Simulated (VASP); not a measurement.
# YHg (Pm-3m) in VASP: single point with PBEsol

Aim: the single point of YHg with PBEsol.

All numbers are computed with VASP 6.6.1; they aren't measurements. Logs are shortened: lines on timing, memory, paths and dates and some standing lists are left out, and cuts for length are marked.

### Step 1. The cell of the first run

Symmetry: Pm-3m, No. 221, cubic system. Conventional cell: a = 3.680 Å, b = 3.680 Å, c = 3.680 Å, α = 90.00°, β = 90.00°, γ = 90.00°. Y (site symmetry m-3m) has 8 Hg at 3.19 Å and 6 Y at 3.68 Å within 4.2 Å. Within 4.2 Å of Hg (site symmetry m-3m) lie 8 Y at 3.19 Å and 6 Hg at 3.68 Å.

### Step 2. Single point, PBEsol

The input, INCAR:

```
SYSTEM = YHg
PREC     = Accurate       ! precision mode
ENCUT    = 500            ! plane-wave cutoff, eV
EDIFF    = 1E-6           ! SCF threshold, eV
ISMEAR   = -1             ! smearing method
SIGMA    = 0.0272         ! smearing width, eV
LREAL    = .FALSE.        ! projectors in reciprocal space
LASPH    = .TRUE.         ! aspherical terms in the spheres
NELM     = 120            ! most SCF steps
ALGO     = Normal         ! electronic algorithm
ISIF     = 2              ! what is computed and relaxed
LWAVE    = .FALSE.        ! write WAVECAR
LCHARG   = .TRUE.         ! write CHGCAR
GGA      = PS             ! functional
LELF     = .TRUE.         ! ELF
LVHAR    = .TRUE.       
NBANDS   = 18             ! bands
GGA_COMPAT= .FALSE.
```

The input, KPOINTS:

```
regular mesh
0
G
  8 8 8
  0 0 0
```

The input, POSCAR:

```
YHg
1.0
    3.6800000000      0.0000000000      0.0000000000
    0.0000000000      3.6800000000      0.0000000000
    0.0000000000      0.0000000000      3.6800000000
Y Hg
1 1
Direct
    0.5000000000      0.5000000000      0.5000000000
    0.0000000000      0.0000000000      0.0000000000
```

Potentials or basis: VASP PAW PBE potentials, release 64 (Y_sv, Hg).

On the command line:

```
> cat potpaw_PBE.64/Y_sv/POTCAR potpaw_PBE.64/Hg/POTCAR > POTCAR
> mpirun -np 1 vasp_std > vasp.out
```

OUTCAR:

```text
SYSTEM = YHg
   PREC = Accurate
   ENCUT = 500
   EDIFF = 1E-6
   ISMEAR = -1
   LREAL = .FALSE.
   LASPH = .TRUE.
   NELM = 120
   ISIF = 2
   GGA = PS

 ion  position               nearest neighbor table
   1  0.500  0.500  0.500-   2 3.19   2 3.19   2 3.19   2 3.19   2 3.19   2 3.19   2 3.19   2 3.19

   2  0.000  0.000  0.000-   1 3.19   1 3.19   1 3.19   1 3.19   1 3.19   1 3.19   1 3.19   1 3.19

  LATTYP: Found a simple cubic cell.
 ALAT       =     3.6800000000

  Lattice vectors:

 A1 = (   3.6800000000,   0.0000000000,   0.0000000000)
 A2 = (   0.0000000000,   3.6800000000,   0.0000000000)
 A3 = (   0.0000000000,   0.0000000000,   3.6800000000)

Analysis of symmetry for initial positions (statically):
=====================================================================
 Subroutine PRICEL returns:
 Original cell was already a primitive cell.

 Routine SETGRP: Setting up the symmetry group for a
 simple cubic supercell.

 Subroutine GETGRP returns: Found 48 space group operations
 (whereof 48 operations were pure point group operations)
 out of a pool of 48 trial point group operations.

The static configuration has the point symmetry O_h .

Analysis of symmetry for dynamics (positions and initial velocities):
=====================================================================
 Subroutine PRICEL returns:
 Original cell was already a primitive cell.

 Routine SETGRP: Setting up the symmetry group for a
 simple cubic supercell.

 Subroutine GETGRP returns: Found 48 space group operations
 (whereof 48 operations were pure point group operations)
 out of a pool of 48 trial point group operations.

The dynamic configuration has the point symmetry O_h .

 Subroutine INISYM returns: Found 48 space group operations
 (whereof 48 operations are pure point group operations),
 and found     1 'primitive' translations

----------------------------------------------------------------------------------------

                                     Primitive cell

  volume of cell :      49.8360

  direct lattice vectors                    reciprocal lattice vectors
     3.680000000  0.000000000  0.000000000     0.271739130  0.000000000  0.000000000
     0.000000000  3.680000000  0.000000000     0.000000000  0.271739130  0.000000000
     0.000000000  0.000000000  3.680000000     0.000000000  0.000000000  0.271739130

  length of vectors
     3.680000000  3.680000000  3.680000000     0.271739130  0.271739130  0.271739130

  position of ions in fractional coordinates (direct lattice)
     0.500000000  0.500000000  0.500000000
     0.000000000  0.000000000  0.000000000

  ion indices of the primitive-cell ions
   primitive index   ion index
                 1           1
                 2           2

----------------------------------------------------------------------------------------

 KPOINTS: regular mesh

Automatic generation of k-mesh.
 Grid dimensions read from file:
 generate k-points for:    8    8    8

 Generating k-lattice:

  Cartesian coordinates                     Fractional coordinates (reciprocal lattice)
     0.033967391  0.000000000  0.000000000     0.125000000  0.000000000  0.000000000
     0.000000000  0.033967391  0.000000000     0.000000000  0.125000000  0.000000000
     0.000000000  0.000000000  0.033967391     0.000000000  0.000000000  0.125000000

  Length of vectors
     0.033967391  0.033967391  0.033967391

  Shift w.r.t. Gamma in fractional coordinates (k-lattice)
     0.000000000  0.000000000  0.000000000

 Subroutine IBZKPT returns following result:
 ===========================================

 Found     35 irreducible k-points:

 Following reciprocal coordinates:
            Coordinates               Weight
  0.000000  0.000000  0.000000      1.000000
  0.125000  0.000000  0.000000      6.000000
  0.250000  0.000000  0.000000      6.000000
  0.375000  0.000000  0.000000      6.000000
  0.500000  0.000000  0.000000      3.000000
  0.125000  0.125000  0.000000     12.000000
[... 16 lines left out ...]
  0.375000  0.375000  0.125000     24.000000
  0.500000  0.375000  0.125000     24.000000
 [... further k-points ...]
   k-points           NKPTS =     35   k-points in BZ     NKDIM =     35   number of bands    NBANDS=     18
   number of dos      NEDOS =    301   number of ions     NIONS =      2
   total plane-waves  NPLWV =  21952
   dimension x,y,z NGX =    28 NGY =   28 NGZ =   28
   dimension x,y,z NGXF=    56 NGYF=   56 NGZF=   56
   ions per type =               1   1
   NGX,Y,Z   is equivalent  to a cutoff of  12.65, 12.65, 12.65 a.u.
   NGXF,Y,Z  is equivalent  to a cutoff of  25.30, 25.30, 25.30 a.u.
 SYSTEM =  YHg
   PREC   = accura    normal or accurate (medium, high low for compatibility)
   ISTART =      0    job   : 0-new  1-cont  2-samecut
   ICHARG =      2    charge: 1-file 2-atom 10-const
   ISPIN  =      1    spin polarized calculation?
   LNONCOLLINEAR =      F non collinear calculations
   LSORBIT =      F    spin-orbit coupling
   LASPH  =      T    aspherical Exc in radial PAW
   ENCUT  =  500.0 eV  36.75 Ry    6.06 a.u.   6.71  6.71  6.71*2*pi/ulx,y,z
   NELM   =    120;   NELMIN=  2; NELMDL= -5     # of ELM steps
   EDIFF  = 0.1E-05   stopping-criterion for ELM
   LREAL  =      F    real-space projection
[... 7 lines left out ...]
   TEBEG  =    0.0;   TEEND  =   0.0 temperature during run
   PSTRESS=    0.0 pullay stress
   NELECT =      23.0000    total number of electrons
   NUPDOWN=      -1.0000    fix difference up-down
   EMIN   =  10.00;   EMAX   =-10.00  energy-range for DOS
   EFERMI =   0.00;   METHOD = LEGACY
   ISMEAR =    -1;   SIGMA  =   0.03  broadening in eV -4-tet -1-fermi 0-gaus
   EFERMI_NEDOS =   21; number of points for ismear=-14 and -15
   IALGO  =     38    algorithm
   IMIX   =      4    mixing-type and parameters
     AMIX     =   0.40;   BMIX     =  1.00
     AMIX_MAG =   1.60;   BMIX_MAG =  1.00
  volume/ion in A,a.u.               =      24.92       168.16
  Fermi-wavevector in a.u.,A,eV,Ry     =   1.265133  2.390755 21.776972  1.600562
  Thomas-Fermi vector in A             =   2.398402
   LORBIT       =      0    0 simple, 1 ext, 2 COOP (PROOUT), +10 PAW based schemes
   GGA     = PS    functional components
   LHFCALC =     F    Hartree Fock is set to
   AEXX    =    0.0000 exact exchange contribution
   IVDW    =     0    specifies the selected vdW correction
   LEPSILON=     F    determine dielectric tensor
   LRPA    =     F    only Hartree local field effects (RPA)
 non-spin polarized calculation
  energy-cutoff  :      500.00
  volume of cell :       49.84
 maximum number of plane-waves:      1328
 NGX is ok and might be reduce to    28
   NGX = 13   NGY = 13   NGZ = 13

 number of electron      23.0000002 magnetization

 Free energy of the ion-electron system (eV)
  ---------------------------------------------------
  ext. energy  EPLUGINS =         0.00000000
  ---------------------------------------------------
  free energy    TOTEN  =        -8.61096399 eV

  energy without entropy =       -8.60501804  energy(sigma->0) =       -8.60799102

 E-fermi :   3.9106     XC(G=0): -10.7597

 val. band max:        3.9005530697   @ k =   0.5000   0.0000   0.0000
 cond. band min:       3.9377443573   @ k =   0.3750   0.0000   0.0000
 fundamental gap:      0.0371912875
 Fermi energy:         3.9106483396

 k-point     1 :       0.0000    0.0000    0.0000
  band No.  band energies     occupation
      1     -39.2091      2.00000
      2     -19.1068      2.00000
      3     -19.1068      2.00000
      4     -19.1068      2.00000
      5      -4.1221      2.00000
      6      -3.8476      2.00000
[... 10 lines left out ...]
     17       8.3549      0.00000
     18       8.3549      0.00000

 k-point     2 :       0.1250    0.0000    0.0000
  band No.  band energies     occupation
      1     -39.2066      2.00000
      2     -19.1468      2.00000
      3     -19.1042      2.00000
      4     -19.1042      2.00000
      5      -3.9159      2.00000
      6      -3.8248      2.00000
[... 10 lines left out ...]
     17       9.5561      0.00000
     18       9.5561      0.00000

 k-point     3 :       0.2500    0.0000    0.0000
  band No.  band energies     occupation
      1     -39.2007      2.00000
      2     -19.2418      2.00000
      3     -19.0979      2.00000
      4     -19.0979      2.00000
      5      -3.7687      2.00000
      6      -3.6752      2.00000
[... 10 lines left out ...]
     17      11.1866      0.00000
     18      11.1866      0.00000

 k-point     4 :       0.3750    0.0000    0.0000
  band No.  band energies     occupation
      1     -39.1948      2.00000
      2     -19.3346      2.00000
      3     -19.0916      2.00000
      4     -19.0916      2.00000
      5      -3.7111      2.00000
      6      -3.5216      2.00000
[... 10 lines left out ...]
     17      12.9724      0.00000
     18      12.9725      0.00000

 k-point     5 :       0.5000    0.0000    0.0000
  band No.  band energies     occupation
      1     -39.1923      2.00000
      2     -19.3725      2.00000
      3     -19.0890      2.00000
      4     -19.0890      2.00000
      5      -3.6868      2.00000
      6      -3.4606      2.00000
[... 10 lines left out ...]
     17      12.5428      0.00000
     18      13.0439      0.00000

 k-point     6 :       0.1250    0.1250    0.0000
  band No.  band energies     occupation
      1     -39.2042      2.00000
      2     -19.1475      2.00000
      3     -19.1395      2.00000
      4     -19.1014      2.00000
      5      -3.8068      2.00000
      6      -3.7170      2.00000
[... 307 lines left out ...]
 k-point    21 :       0.3750    0.2500    0.1250
  band No.  band energies     occupation
      1     -39.1846      2.00000
      2     -19.3081      2.00000
      3     -19.2092      2.00000
      4     -19.1147      2.00000
      5      -3.6297      2.00000
      6      -3.5655      2.00000
[... 10 lines left out ...]
     17       9.4720      0.00000
     18      12.0989      0.00000

 k-point    22 :       0.5000    0.2500    0.1250
  band No.  band energies     occupation
      1     -39.1823      2.00000
      2     -19.3434      2.00000
      3     -19.2047      2.00000
      4     -19.1111      2.00000
      5      -3.6651      2.00000
      6      -3.5608      2.00000
[... 10 lines left out ...]
     17       9.5310      0.00000
     18      11.5916      0.00000

 k-point    23 :       0.3750    0.3750    0.1250
  band No.  band energies     occupation
      1     -39.1791      2.00000
      2     -19.2966      2.00000
      3     -19.2902      2.00000
      4     -19.1056      2.00000
      5      -3.7443      2.00000
      6      -3.5767      2.00000
[... 10 lines left out ...]
     17       8.8526      0.00000
     18      11.0582      0.00000

 k-point    24 :       0.5000    0.3750    0.1250
  band No.  band energies     occupation
      1     -39.1768      2.00000
      2     -19.3277      2.00000
      3     -19.2874      2.00000
      4     -19.1018      2.00000
      5      -3.7905      2.00000
      6      -3.5854      2.00000
[... 10 lines left out ...]
     17       8.7556      0.00000
     18      10.7446      0.00000

 [... further k-points ...]

------------------------ aborting loop because EDIFF is reached ----------------------------------------

  FORCE on cell =-STRESS in cart. coord.  units (eV):
  Direction    XX          YY          ZZ          XY          YZ          ZX
  --------------------------------------------------------------------------------------
  -------------------------------------------------------------------------------------
  Total       -0.2455025     -0.2455025     -0.2455025      0.0000000     -0.0000000      0.0000000
  in kB       -7.8926545     -7.8926545     -7.8926545      0.0000000     -0.0000000      0.0000000
  external PRESSURE =      -7.8926545 kB  Pullay stress =       0.0000000 kB

 VOLUME and BASIS-vectors are now :
 -----------------------------------------------------------------------------
  energy-cutoff  :      500.00
  volume of cell :       49.84
      direct lattice vectors                 reciprocal lattice vectors
     3.680000000  0.000000000  0.000000000     0.271739130  0.000000000  0.000000000
     0.000000000  3.680000000  0.000000000     0.000000000  0.271739130  0.000000000
     0.000000000  0.000000000  3.680000000     0.000000000  0.000000000  0.271739130

 POSITION                                       TOTAL-FORCE (eV/Angst)
 -----------------------------------------------------------------------------------
      1.84000      1.84000      1.84000         0.000000      0.000000      0.000000
      0.00000      0.00000      0.00000         0.000000      0.000000      0.000000
 -----------------------------------------------------------------------------------
    total drift:                               -0.000000      0.000000      0.000000

  FREE ENERGIE OF THE ION-ELECTRON SYSTEM (eV)
  ---------------------------------------------------
  free  energy   TOTEN  =        -8.6109639911 eV

  energy  without entropy=       -8.6050180409  energy(sigma->0) =       -8.60799102
```

Run time: 43 s. Hardware: 1 thread of Intel Xeon 8259CL, shared host; peak memory 0.19 GiB.

What came out:

```yaml
Free_energy: -8.6110 eV
Pressure: -0.8 GPa
Band_gap_on_the_k_mesh: zero (an odd number of electrons rules out a gap without spin polarisation)
```

Caveat: the PAW data sets were made with another functional, which shifts forces and pressure a little; spin-orbit coupling is left out, which moves the levels of the heavy elements.

The gap in the log of VASP goes by the Fermi energy; the results here count the filled bands.